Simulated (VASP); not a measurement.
# CaS (Oldhamite): thermal expansion, part 2 of 5

Wanted: volume, bulk modulus and heat capacity of CaS (Oldhamite) against temperature. The start is a cell from a database of measured crystal structures.

VASP 6.6.1; PBEsol; plane waves and PAW (Ca_sv, S).

So far. Step 3 (Second relaxation): Little changed from the start: no atom moved by 0.005 Å and no cell edge by 0.1 %.

The database entry behind the starting cell differs from later determinations by our own check (0.1 to 0.3 % short, probably kX units), so it need not match the best structure at ambient conditions.

### 4. Static energy at fixed volume, volume scale 1

Each volume needs its static energy, with shape and atoms relaxed at that volume.

INCAR reads:

```
SYSTEM = CaS
PREC = Accurate
ENCUT = 400
EDIFF = 1E-08
NELM = 100
ISMEAR = 0
SIGMA = 0.05
LREAL = .FALSE.
ALGO = Normal
GGA = PS
NBANDS = 14
LORBIT = 11
LWAVE = .FALSE.
LCHARG = .FALSE.
KPAR = 12
IBRION = 2
NSW = 30
ISIF = 4
EDIFFG = -0.002
```

POSCAR reads:

```
CaS
1.0
    0.0000000000      2.8197033113      2.8197033113
    2.8197033113      0.0000000000      2.8197033113
    2.8197033113      2.8197033113      0.0000000000
Ca S
1 1
Direct
    0.0000000000      0.0000000000      0.0000000000
    0.5000000000      0.5000000000      0.5000000000
```

KPOINTS reads:

```
Automatic mesh
0
Gamma
10 10 10
0 0 0
```

PAW data sets: Ca_sv and S (PBE family, release 64).

Launch:

```bash
mpirun -np 12 vasp_std
```

Output:

```text
[... set-up lines as in an earlier step ...]
 entering main loop
       N       E                     dE             d eps       ncg     rms          rms(c)
[... 12 cycles as in an earlier step ...]
DAV:  13    -0.109152530245E+02    0.12407E-06   -0.25853E-07  1608   0.404E-03    0.117E-03
DAV:  14    -0.109152529982E+02    0.26294E-07   -0.41224E-09   992   0.569E-04    0.640E-04
DAV:  15    -0.109152530116E+02   -0.13420E-07   -0.33335E-09   760   0.486E-04    0.207E-04
DAV:  16    -0.109152530158E+02   -0.41684E-08   -0.49438E-10   760   0.183E-04
   1 F= -.10915253E+02 E0= -.10915253E+02  d E =-.109153E+02
 curvature:   0.00 expect dE= 0.000E+00 dE for cont linesearch  0.000E+00
 trial: gam= 0.00000 g(F)=  0.633E-61 g(S)=  0.112E-32 ort = 0.000E+00 (trialstep = 0.100E+01)
 search vector abs. value=  0.100E-09
 reached required accuracy - stopping structural energy minimisation
```

The job ended after 4 s (12 MPI ranks of Intel Xeon 6975P-C (Granite Rapids), shared host; peak memory 2 GiB; 40 s of CPU time).

OUTCAR, selected parts (step 4):

```text
The static configuration has the point symmetry O_h .

 Found     47 irreducible k-points:

   NELECT =      16.0000    total number of electrons

 E-fermi :   3.1468

 k-point     1 :       0.0000    0.0000    0.0000
  band No.  band energies     occupation
    ...
      4     -17.0995      2.00000
      5      -8.5682      2.00000
      6       2.8621      2.00000
      7       2.8621      2.00000
      8       2.8621      2.00000
      9       6.9386      0.00000
     10       6.9386      0.00000
     11       6.9386      0.00000
     12       7.0143      0.00000
     13       7.5944      0.00000
    ...

 k-point     2 :       0.1000    0.0000    0.0000
  band No.  band energies     occupation
    ...
      4     -17.1010      2.00000
      5      -8.4911      2.00000
      6       2.3824      2.00000
      7       2.6979      2.00000
      8       2.6979      2.00000
      9       6.9382      0.00000
     10       7.0980      0.00000
     11       7.0980      0.00000
     12       7.5513      0.00000
     13       7.8777      0.00000
    ...

  Total        0.0016152      0.0016152      0.0016152      0.0000000     -0.0000000      0.0000000
  in kB        0.0577154      0.0577154      0.0577154      0.0000000     -0.0000000      0.0000000
  external PRESSURE =       0.0577154 kB  Pullay stress =       0.0000000 kB

 POSITION                                       TOTAL-FORCE (eV/Angst)
 -----------------------------------------------------------------------------------
      0.00000      0.00000      0.00000         0.000000      0.000000      0.000000
      2.81970      2.81970      2.81970         0.000000     -0.000000     -0.000000
 -----------------------------------------------------------------------------------
    total drift:                                0.000000      0.000000      0.000000

  FREE ENERGIE OF THE ION-ELECTRON SYSTEM (eV)
  ---------------------------------------------------
  free  energy   TOTEN  =       -10.9152530158 eV

  energy  without entropy=      -10.9152530158  energy(sigma->0) =      -10.91525302

[... 10 parts as in an earlier step ...]

[... 5 further parts left out ...]
```

Little changed from the start: no atom moved by 0.005 Å and no cell edge by 0.1 %.

Numbers from this step:

```yaml
electronic_steps: 16
pressure: 0.005772 GPa
```

### 5. Force constants in the supercell, volume scale 1

System of this step: CaS (Oldhamite). The cell holds 54 atoms: 27 Ca and 27 S. Cell: a = 11.963 Å, b = 11.963 Å, c = 11.963 Å, α = 60.0°, β = 60.0°, γ = 60.0°. It derives from CaS (Oldhamite), repeated 3×3×3.

Small displacements in a supercell give the force constants. They are interpolated to a mesh of wave vectors without the zone centre, which gives the lowest and highest frequency on that mesh and the vibrational free energy at this volume.

INCAR reads:

```
SYSTEM = CaS
PREC = Accurate
ENCUT = 400
EDIFF = 1E-07
NELM = 100
ISMEAR = 0
SIGMA = 0.05
LREAL = Auto
ALGO = Normal
GGA = PS
LWAVE = .FALSE.
LCHARG = .FALSE.
KPAR = 4
IBRION = 6
NSW = 1
NFREE = 2
POTIM = 0.015
ISIF = 0
ADDGRID = .TRUE.
```

POSCAR reads:

```
CaS
1.0
    0.0000000000      8.4591099339      8.4591099339
    8.4591099339      0.0000000000      8.4591099339
    8.4591099339      8.4591099339      0.0000000000
Ca S
27 27
Direct
    0.0000000000      0.0000000000      0.0000000000
    0.0000000000      0.0000000000      0.3333333333
    0.0000000000      0.0000000000      0.6666666667
    0.0000000000      0.3333333333      0.0000000000
    0.0000000000      0.3333333333      0.3333333333
    0.0000000000      0.3333333333      0.6666666667
    0.0000000000      0.6666666667      0.0000000000
    0.0000000000      0.6666666667      0.3333333333
    0.0000000000      0.6666666667      0.6666666667
    0.3333333333      0.0000000000      0.0000000000
    0.3333333333      0.0000000000      0.3333333333
    0.3333333333      0.0000000000      0.6666666667
    0.3333333333      0.3333333333      0.0000000000
    0.3333333333      0.3333333333      0.3333333333
    0.3333333333      0.3333333333      0.6666666667
    0.3333333333      0.6666666667      0.0000000000
    0.3333333333      0.6666666667      0.3333333333
    0.3333333333      0.6666666667      0.6666666667
    0.6666666667      0.0000000000      0.0000000000
    0.6666666667      0.0000000000      0.3333333333
    0.6666666667      0.0000000000      0.6666666667
    0.6666666667      0.3333333333      0.0000000000
    0.6666666667      0.3333333333      0.3333333333
    0.6666666667      0.3333333333      0.6666666667
    0.6666666667      0.6666666667      0.0000000000
    0.6666666667      0.6666666667      0.3333333333
    0.6666666667      0.6666666667      0.6666666667
    0.1666666667      0.1666666667      0.1666666667
    0.1666666667      0.1666666667      0.5000000000
    0.1666666667      0.1666666667      0.8333333333
    0.1666666667      0.5000000000      0.1666666667
    0.1666666667      0.5000000000      0.5000000000
    0.1666666667      0.5000000000      0.8333333333
    0.1666666667      0.8333333333      0.1666666667
    0.1666666667      0.8333333333      0.5000000000
    0.1666666667      0.8333333333      0.8333333333
    0.5000000000      0.1666666667      0.1666666667
    0.5000000000      0.1666666667      0.5000000000
    0.5000000000      0.1666666667      0.8333333333
    0.5000000000      0.5000000000      0.1666666667
    0.5000000000      0.5000000000      0.5000000000
    0.5000000000      0.5000000000      0.8333333333
    0.5000000000      0.8333333333      0.1666666667
    0.5000000000      0.8333333333      0.5000000000
    0.5000000000      0.8333333333      0.8333333333
    0.8333333333      0.1666666667      0.1666666667
    0.8333333333      0.1666666667      0.5000000000
    0.8333333333      0.1666666667      0.8333333333
    0.8333333333      0.5000000000      0.1666666667
    0.8333333333      0.5000000000      0.5000000000
    0.8333333333      0.5000000000      0.8333333333
    0.8333333333      0.8333333333      0.1666666667
    0.8333333333      0.8333333333      0.5000000000
    0.8333333333      0.8333333333      0.8333333333
```

KPOINTS reads:

```
Automatic mesh
0
Gamma
2 2 2
0 0 0
```

Launch:

```bash
mpirun -np 12 vasp_std
```

Output:

```text
[banner, memory and clock lines left out]
running   12 mpi-ranks, on    1 nodes
 distrk:  each k-point on    3 cores,    4 groups
 distr:  one band on    1 cores,    3 groups

 POSCAR found type information on POSCAR CaS
 POSCAR found :  2 types and      54 ions
 [... a notice as in an earlier step ...]

 [... a notice as in an earlier step ...]

 LDA part: xc-table for (Slater+PW92), standard interpolation
 POSCAR, INCAR and KPOINTS ok, starting setup
 FFT: planning ... GRIDC
 FFT: planning ... GRID_SOFT
 FFT: planning ... GRID
 WAVECAR not read
 entering main loop
       N       E                     dE             d eps       ncg     rms          rms(c)
DAV:   1     0.399930930453E+04    0.39993E+04   -0.17809E+05  1566   0.130E+03
DAV:   2     0.765240799445E+02   -0.39228E+04   -0.38130E+04  1773   0.415E+02
DAV:   3    -0.274908990121E+03   -0.35143E+03   -0.34759E+03  2088   0.105E+02
DAV:   4    -0.298966451093E+03   -0.24057E+02   -0.24012E+02  2565   0.262E+01
DAV:   5    -0.300840916591E+03   -0.18745E+01   -0.18740E+01  2448   0.520E+00    0.255E+01
DAV:   6    -0.295029856997E+03    0.58111E+01   -0.16478E+01  1854   0.487E+00    0.174E+01
DAV:   7    -0.294678432560E+03    0.35142E+00   -0.44750E+00  2052   0.308E+00    0.661E+00
DAV:   8    -0.294701852641E+03   -0.23420E-01   -0.90373E-01  1863   0.156E+00    0.106E+00
DAV:   9    -0.294699709046E+03    0.21436E-02   -0.72800E-02  2016   0.422E-01    0.408E-01
DAV:  10    -0.294707144547E+03   -0.74355E-02   -0.18512E-02  2349   0.209E-01    0.946E-02
DAV:  11    -0.294707173240E+03   -0.28692E-04   -0.14032E-03  2070   0.796E-02    0.355E-02
DAV:  12    -0.294707185834E+03   -0.12595E-04   -0.27427E-04  2142   0.321E-02    0.801E-03
DAV:  13    -0.294707182353E+03    0.34815E-05   -0.20581E-05  2448   0.603E-03    0.607E-03
DAV:  14    -0.294707181050E+03    0.13034E-05   -0.13375E-06  1908   0.210E-03    0.141E-03
DAV:  15    -0.294707181257E+03   -0.20780E-06   -0.48784E-07  1467   0.123E-03    0.623E-04
DAV:  16    -0.294707181376E+03   -0.11898E-06   -0.56007E-08  1062   0.532E-04    0.265E-04
DAV:  17    -0.294707181334E+03    0.42099E-07   -0.14393E-08   999   0.307E-04
   1 F= -.29470718E+03 E0= -.29470718E+03  d E =-.875763E-20
 Found     2 degrees of freedom:
 Finite differences POTIM= 0.01500 DOF=   2
 bond charge predicted
       N       E                     dE             d eps       ncg     rms          rms(c)
DAV:   1    -0.294705099128E+03    0.20822E-02   -0.73017E-01  2160   0.130E+00    0.272E-01
DAV:   2    -0.294706590597E+03   -0.14915E-02   -0.23874E-02  2286   0.287E-01    0.113E-01
DAV:   3    -0.294706564122E+03    0.26475E-04   -0.92161E-04  3195   0.400E-02    0.493E-02
DAV:   4    -0.294706555888E+03    0.82334E-05   -0.71239E-05  2592   0.141E-02    0.184E-02
DAV:   5    -0.294706555283E+03    0.60540E-06   -0.77535E-06  3411   0.458E-03    0.104E-02
DAV:   6    -0.294706555251E+03    0.31825E-07   -0.22207E-06  2943   0.206E-03    0.455E-03
DAV:   7    -0.294706555322E+03   -0.71159E-07   -0.40440E-07  2034   0.938E-04
   2 F= -.29470656E+03 E0= -.29470656E+03  d E =-.264304E-19
[...]
3 F= -.29470656E+03 E0= -.29470656E+03  d E =-.446083E-19
[...]
4 F= -.29470656E+03 E0= -.29470656E+03  d E =-.736811E-19
 Finite differences progress:
  Degree of freedom:   2/  2
  Displacement:        1/  2
  Total:               3/  4
 bond charge predicted
       N       E                     dE             d eps       ncg     rms          rms(c)
DAV:   1    -0.294703580427E+03    0.29771E-02   -0.95393E-01  2106   0.884E-01    0.491E-01
DAV:   2    -0.294706858692E+03   -0.32783E-02   -0.39185E-02  2466   0.254E-01    0.231E-01
DAV:   3    -0.294706722617E+03    0.13607E-03   -0.20593E-03  3411   0.600E-02    0.142E-01
DAV:   4    -0.294706532525E+03    0.19009E-03   -0.88032E-04  2673   0.591E-02    0.801E-02
DAV:   5    -0.294706551343E+03   -0.18818E-04   -0.21290E-04  2376   0.213E-02    0.197E-02
DAV:   6    -0.294706550531E+03    0.81170E-06   -0.15098E-05  3681   0.538E-03    0.148E-02
DAV:   7    -0.294706549148E+03    0.13834E-05   -0.48395E-06  2457   0.397E-03    0.414E-03
DAV:   8    -0.294706549199E+03   -0.51572E-07   -0.99090E-07  2052   0.196E-03
   5 F= -.29470655E+03 E0= -.29470655E+03  d E =-.839018E-19
 Finite differences progress:
  Degree of freedom:   2/  2
  Displacement:        2/  2
  Total:               4/  4
```

Wall time 13 min (12 MPI ranks); peak memory 14 GiB; 2.5 h of CPU time.

From OUTCAR (step 5):

```text
   k-points           NKPTS =      3   k-points in BZ     NKDIM =      3   number of bands    NBANDS=    261

   ENCUT  =  400.0 eV  29.40 Ry    5.42 a.u.  19.51 19.51 19.51*2*pi/ulx,y,z

   NELECT =     432.0000    total number of electrons

 E-fermi :   3.1768

 k-point     1 :       0.0000    0.0000    0.0000
  band No.  band energies     occupation
    ...
    212       2.1378      2.00000
    213       2.1378      2.00000
    214       2.8631      2.00000
    215       2.8631      2.00000
    216       2.8631      2.00000
    217       5.3890      0.00000
    218       5.3896      0.00000
    219       5.3896      0.00000
    220       5.3896      0.00000
    221       5.3896      0.00000
    ...

 POSITION                                       TOTAL-FORCE (eV/Angst)
 -----------------------------------------------------------------------------------
      0.00000      0.00000      0.00000         0.000009      0.001446      0.001446
      2.81970      2.81970      0.00000        -0.006004      0.000000      0.000047
      5.63941      5.63941      0.00000        -0.000026      0.001394     -0.001394
      2.81970      0.00000      2.81970        -0.006004      0.000047      0.000000
      5.63941      2.81970      2.81970        -0.019566      0.000000      0.000000
      8.45911      5.63941      2.81970         0.001432      0.002253      0.000000
      5.63941      0.00000      5.63941        -0.000026     -0.001394      0.001394
      8.45911      2.81970      5.63941         0.001432      0.000000      0.002253
     11.27881      5.63941      5.63941         0.000146     -0.000031     -0.000031
      0.00000      2.81970      2.81970        -0.021677      0.000000      0.000000
      2.81970      5.63941      2.81970        -0.006004     -0.000047      0.000000
      5.63941      8.45911      2.81970         0.001390      0.002310      0.000000
      2.81970      2.81970      5.63941        -0.006004      0.000000     -0.000047
      5.63941      5.63941      5.63941        -0.000026      0.001394      0.001394
      8.45911      8.45911      5.63941         0.000009      0.001446     -0.001446
      5.63941      2.81970      8.45911         0.001390      0.000000      0.002310
      8.45911      5.63941      8.45911         0.000009     -0.001446      0.001446
     11.27881      8.45911      8.45911         0.000146      0.000031      0.000031
      0.00000      5.63941      5.63941         0.000009     -0.001446     -0.001446
      2.81970      8.45911      5.63941         0.000146      0.000031     -0.000031
      5.63941     11.27881      5.63941         0.001390      0.000000     -0.002310
      2.81970      5.63941      8.45911         0.000146     -0.000031      0.000031
      5.63941      8.45911      8.45911        -0.000026     -0.001394     -0.001394
      8.45911     11.27881      8.45911         0.001432      0.000000     -0.002253
[...]
-----------------------------------------------------------------------------------
    total drift:                                0.000403     -0.000000     -0.000003

  FREE ENERGIE OF THE ION-ELECTRON SYSTEM (eV)
  ---------------------------------------------------
  free  energy   TOTEN  =      -294.7065491994 eV

  energy  without entropy=     -294.7065491994  energy(sigma->0) =     -294.70654920

 Eigenvectors and eigenvalues of the dynamical matrix
 ----------------------------------------------------

   1 f  =    9.463607 THz    59.461597 2PiTHz  315.671955 cm-1    39.138317 meV
             X         Y         Z           dx          dy          dz
      0.000000  0.000000  0.000000     0.048463    0.043403    0.024833
      2.819703  2.819703  0.000000     0.002408   -0.002651    0.178403
      5.639407  5.639407  0.000000    -0.043282   -0.048341    0.053707
      2.819703  0.000000  2.819703     0.072605    0.126776    0.048976
      5.639407  2.819703  2.819703    -0.112400   -0.058229    0.063595
      8.459110  5.639407  2.819703    -0.041462    0.012709    0.055528
      5.639407  0.000000  5.639407    -0.085624    0.114619   -0.109253
      8.459110  2.819703  5.639407    -0.154000    0.046243    0.021994
     11.278813  5.639407  5.639407    -0.060740    0.139503    0.036249
      0.000000  2.819703  2.819703     0.197250    0.002131   -0.016439
      2.819703  5.639407  2.819703     0.012245   -0.182874   -0.001820
      5.639407  8.459110  2.819703     0.083184   -0.111936   -0.009888
      2.819703  2.819703  5.639407     0.082442   -0.053447   -0.131247
      5.639407  5.639407  5.639407     0.014066   -0.121824   -0.000000
      8.459110  8.459110  5.639407     0.107326   -0.028563    0.014255
      5.639407  2.819703  8.459110     0.040842    0.051024   -0.172848
      8.459110  5.639407  8.459110    -0.005213    0.004970   -0.019278
     11.278813  8.459110  8.459110    -0.050903   -0.040721   -0.143974
      0.000000  5.639407  5.639407     0.046674   -0.017679   -0.036249
      2.819703  8.459110  5.639407    -0.021702   -0.086056    0.094998
      5.639407 11.278813  5.639407     0.071558    0.007205    0.109253
      2.819703  5.639407  8.459110     0.048495    0.043371   -0.034429
      5.639407  8.459110  8.459110     0.002440   -0.002683    0.119141
      8.459110 11.278813  8.459110    -0.043250   -0.048373   -0.005555
[...]
11.278813 11.278813 14.098517     0.079995   -0.051861   -0.127351
     14.098517 14.098517 14.098517     0.013648   -0.118207   -0.000000

   2 f  =    9.463607 THz    59.461597 2PiTHz  315.671955 cm-1    39.138317 meV
             X         Y         Z           dx          dy          dz
      0.000000  0.000000  0.000000    -0.033159   -0.063135   -0.089788
      2.819703  2.819703  0.000000    -0.008786   -0.038762   -0.075701
      5.639407  5.639407  0.000000     0.086910    0.056933   -0.017008
      2.819703  0.000000  2.819703     0.073775   -0.131610    0.017147
      5.639407  2.819703  2.819703     0.156113   -0.049273    0.089198
      8.459110  5.639407  2.819703     0.078190   -0.127195   -0.025728
      5.639407  0.000000  5.639407     0.044327    0.052227   -0.012302
      8.459110  2.819703  5.639407    -0.046954   -0.039054   -0.113869
     11.278813  5.639407  5.639407    -0.009223   -0.001323   -0.113141
      0.000000  2.819703  2.819703    -0.021155   -0.036679   -0.063332
      2.819703  5.639407  2.819703     0.061182    0.045658    0.008720
      5.639407  8.459110  2.819703    -0.016741   -0.032265   -0.106206
      2.819703  2.819703  5.639407     0.143743   -0.047189    0.101567
      5.639407  5.639407  5.639407     0.052462   -0.138471    0.000000
      8.459110  8.459110  5.639407     0.090194   -0.100739    0.000728
      5.639407  2.819703  8.459110    -0.059323   -0.036971   -0.101500
      8.459110  5.639407  8.459110    -0.034951   -0.012598   -0.087413
     11.278813  8.459110  8.459110     0.060745    0.083098   -0.028720
      0.000000  5.639407  5.639407    -0.043239    0.139793    0.113141
      2.819703  8.459110  5.639407    -0.134521    0.048512    0.011574
      5.639407 11.278813  5.639407    -0.096789    0.086244    0.012302
      2.819703  5.639407  8.459110    -0.051959   -0.044335    0.104421
      5.639407  8.459110  8.459110    -0.027586   -0.019963    0.118508
      8.459110 11.278813  8.459110     0.068110    0.075733    0.177201
[...]
11.278813 11.278813 14.098517     0.139476   -0.045789    0.098552
     14.098517 14.098517 14.098517     0.050905   -0.134360   -0.000000

   3 f  =    9.463607 THz    59.461597 2PiTHz  315.671955 cm-1    39.138317 meV
             X         Y         Z           dx          dy          dz
    [... 9114 further lines ...]
      8.459110  8.459110 14.098517    -0.006877   -0.128212    0.000000
     11.278813 11.278813 14.098517    -0.006877   -0.128212    0.000000
     14.098517 14.098517 14.098517    -0.006877   -0.128212    0.000000

 ELASTIC MODULI CONTR FROM IONIC RELAXATION (kBar)
 Direction    XX          YY          ZZ          XY          YZ          ZX
 --------------------------------------------------------------------------------
 XX           0.0000      0.0000      0.0000      0.0000      0.0000      0.0000
 YY           0.0000      0.0000      0.0000      0.0000      0.0000      0.0000
 ZZ           0.0000      0.0000      0.0000      0.0000      0.0000      0.0000
 XY           0.0000      0.0000      0.0000      0.0000      0.0000      0.0000
 YZ           0.0000      0.0000      0.0000      0.0000      0.0000      0.0000
 ZX           0.0000      0.0000      0.0000      0.0000      0.0000      0.0000
 --------------------------------------------------------------------------------

[... 1 part as in an earlier step ...]

[... 11 further parts left out ...]
```

The last energy, forces, stress and levels in OUTCAR belong to the last displaced cell, not to the cell of POSCAR.

This step gave:

| Item | Value |
| --- | --- |
| electrons | 432 |
| bands | 261 |
| irreducible k points | 3 |
| lowest frequency | 10.16 cm⁻¹ |
| highest frequency | 316.1 cm⁻¹ |
| zero point energy | 36.95 meV/atom |
| free energy 300 | -4.548 meV/atom |

Vibrational free energy against temperature:

```csv
temperature (K),vibrational free energy (meV/atom)
0,36.9
40,36.9
80,35.8
120,32.8
160,27.6
200,20.5
240,11.6
280,1.18
320,-10.6
360,-23.6
400,-37.6
440,-52.7
480,-68.6
520,-85.4
560,-103
600,-121
640,-140
680,-160
720,-180
760,-201
800,-222
840,-244
```

(Continued in part 3 of 5.)

[Lines on the potential files, build, host, timing and source positions are cut from VASP's logs without a mark.]

[Logs are printed without paths, hosts, clocks, repeated set-up lines and the standing remarks that a program may print on its own settings, such as how far it seeks lower states.]

[Hosts, paths, dates, database ids (printed as entryN), source tags and the programs' standing remarks are cut or masked in the printed files.]

[In band tables of VASP the shares of atoms and orbitals are scaled to a sum of 1 inside the atoms' spheres.]
